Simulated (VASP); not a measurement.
# Settings for GaAs: equation of state

GaAs, F-43m (no. 216), 2 atoms in the cell. RevPBE; PAW potentials As, Ga_d (PBE set). VASP 6.6.1.

Wanted: equilibrium volume within 0.2 %; bulk modulus within 1 %.

What the run is for: equation of state; Accuracy asked: standard.

The series start from Plane-wave cutoff (eV): 370; k-point mesh: 7 × 7 × 7; Volumes: 5 from 0.92 to 1.08; Precision mode (PREC): Accurate; Electronic threshold (eV): 1e-6; Aspherical gradient terms in the spheres (LASPH): yes; Start of each volume: each volume from scratch. Each series keeps the choices made before it, and each single choice may use up half of a tolerance.

## Plane-wave cutoff (eV)

| Plane-wave cutoff (eV) | Equilibrium volume (Å³/atom) | Bulk modulus (GPa) | Time (s) |
|---|---|---|---|
| 230 | 24.38 | 62.24 | 27 |
| 280 | 24.27 | 57.1 | 30 |
| 330 | 24.27 | 57.16 | 28 |
| 370 | 24.27 | 57.35 | 44 |
| 430 | 24.27 | 57.25 | 52 |
| 500 | 24.27 | 57.14 | 59 |
| 600 (reference) | 24.27 | 57.23 | 76 |

Chosen: 280, the loosest value from which every tighter one stays within half of the tolerance.

## k-point mesh

| k-point mesh | Equilibrium volume (Å³/atom) | Bulk modulus (GPa) | Time (s) |
|---|---|---|---|
| 2 × 2 × 2 | no result | no result | 24 |
| 3 × 3 × 3 | 24.66 | 60.11 | 28 |
| 4 × 4 × 4 | 24.35 | 57.1 | 27 |
| 5 × 5 × 5 | 24.25 | 60.83 | 26 |
| 6 × 6 × 6 | 24.26 | 57.83 | 32 |
| 7 × 7 × 7 | 24.27 | 57.1 | 30 |
| 9 × 9 × 9 | 24.28 | 57.15 | 44 |
| 11 × 11 × 11 (reference) | 24.29 | 56.66 | 61 |

Chosen: 11 × 11 × 11; the next looser run already misses, so convergence isn't shown beyond this value.

## Volumes

| Volumes | Equilibrium volume (Å³/atom) | Bulk modulus (GPa) | Time (s) |
|---|---|---|---|
| 5 from 0.88 to 1.12 | 24.3 | 56.39 | 50 |
| 5 from 0.92 to 1.08 | 24.29 | 56.66 | 61 |
| 7 from 0.91 to 1.09 (reference) | 24.29 | 56.81 | 76 |

Chosen: 5 from 0.92 to 1.08.

## Precision mode (PREC)

| Precision mode (PREC) | Equilibrium volume (Å³/atom) | Bulk modulus (GPa) | Time (s) |
|---|---|---|---|
| SingleN | no result | no result | 38 |
| Normal | 24.29 | 55.26 | 45 |
| Accurate (reference) | 24.29 | 56.66 | 61 |

Chosen: Accurate; the one before it in the list already misses.

## Electronic threshold (eV)

| Electronic threshold (eV) | Equilibrium volume (Å³/atom) | Bulk modulus (GPa) | Time (s) |
|---|---|---|---|
| 0.001 | 24.29 | 56.67 | 40 |
| 0.0001 | 24.29 | 56.66 | 50 |
| 1e-5 | 24.29 | 56.66 | 46 |
| 1e-6 | 24.29 | 56.66 | 61 |
| 1e-7 (reference) | 24.29 | 56.66 | 49 |

Chosen: 0.001.

## Aspherical gradient terms in the spheres (LASPH)

| Aspherical gradient terms in the spheres (LASPH) | Equilibrium volume (Å³/atom) | Bulk modulus (GPa) | Time (s) |
|---|---|---|---|
| no | 24.29 | 56.58 | 33 |
| yes (reference) | 24.29 | 56.67 | 40 |

Chosen: no.

## Start of each volume

| Start of each volume | Equilibrium volume (Å³/atom) | Bulk modulus (GPa) | Time (s) |
|---|---|---|---|
| each volume from scratch | 24.29 | 56.58 | 33 |
| orbitals of the volume before (WAVECAR) | 24.3 | 56.39 | 20 |

Chosen: orbitals of the volume before (WAVECAR), the fastest of those that stay within half of the tolerance.

## All choices together

| Input | Equilibrium volume (Å³/atom) | Bulk modulus (GPa) | Time (s) |
|---|---|---|---|
| the program's defaults (naive) | 24.49 | 49.62 | 9.3 |
| chosen settings | 24.3 | 56.39 | 20 |
| reference settings throughout | 24.29 | 56.81 | 203 |

The chosen settings stay within the tolerance of the reference run, but the reference itself isn't shown to be converged in: k-point mesh.

## The input

INCAR:
```
ALGO = Normal ; EDIFF = 0.001
EFERMI = MIDGAP ; ENCUT = 280
GGA = RE ; GGA_COMPAT = F
ISIF = 2 ; ISMEAR = 0
LASPH = F ; LCHARG = F
LREAL = F ; LWAVE = T
NELM = 120 ; NSW = 0
PREC = Accurate ; SIGMA = 0.03
```

KPOINTS:
```
Automatic mesh
0
Gamma
  11 11 11
  0 0 0
```

POSCAR.step1:
```
GaAs
1.0
    0.0000000000      2.7493627234      2.7493627234
    2.7493627234      0.0000000000      2.7493627234
    2.7493627234      2.7493627234      0.0000000000
As Ga
1 1
Direct
    0.7500000000      0.7500000000      0.7500000000
    0.0000000000      0.0000000000      0.0000000000
```

POSCAR.step2:
```
GaAs
1.0
    0.0000000000      2.7886446409      2.7886446409
    2.7886446409      0.0000000000      2.7886446409
    2.7886446409      2.7886446409      0.0000000000
As Ga
1 1
Direct
    0.7500000000      0.7500000000      0.7500000000
    0.0000000000      0.0000000000      0.0000000000
```

POSCAR.step3:
```
GaAs
1.0
    0.0000000000      2.8268500000      2.8268500000
    2.8268500000      0.0000000000      2.8268500000
    2.8268500000      2.8268500000      0.0000000000
As Ga
1 1
Direct
    0.7500000000      0.7500000000      0.7500000000
    0.0000000000      0.0000000000      0.0000000000
```

POSCAR.step4:
```
GaAs
1.0
    0.0000000000      2.8640496607      2.8640496607
    2.8640496607      0.0000000000      2.8640496607
    2.8640496607      2.8640496607      0.0000000000
As Ga
1 1
Direct
    0.7500000000      0.7500000000      0.7500000000
    0.0000000000      0.0000000000      0.0000000000
```

POSCAR.step5:
```
GaAs
1.0
    0.0000000000      2.9003073029      2.9003073029
    2.9003073029      0.0000000000      2.9003073029
    2.9003073029      2.9003073029      0.0000000000
As Ga
1 1
Direct
    0.7500000000      0.7500000000      0.7500000000
    0.0000000000      0.0000000000      0.0000000000
```

Commands (each step's output is kept before the next begins):
```
cat potpaw_PBE.64/As/POTCAR potpaw_PBE.64/Ga_d/POTCAR > POTCAR
cp POSCAR.step1 POSCAR
mpirun -np 1 vasp_std > vasp.out
cp POSCAR.step2 POSCAR
mpirun -np 1 vasp_std > vasp.out
cp POSCAR.step3 POSCAR
mpirun -np 1 vasp_std > vasp.out
cp POSCAR.step4 POSCAR
mpirun -np 1 vasp_std > vasp.out
cp POSCAR.step5 POSCAR
mpirun -np 1 vasp_std > vasp.out
```

The chosen input took VASP 6.6.1 20 s on 1 core (Intel Xeon Platinum 8488C (Sapphire Rapids)), a shared host.

## An input that fails: cutoff low enough for a jagged curve

It runs to its end, but against the starting run it is off by 4.9 % in the equilibrium volume, 27 % in the bulk modulus.

Changed tags against the starting input:
```
(all steps)
- PREC = Accurate
- NELM = 120
- ENCUT = 370
+ PREC = Low
+ NELM = 72
+ ENCUT = 170
```
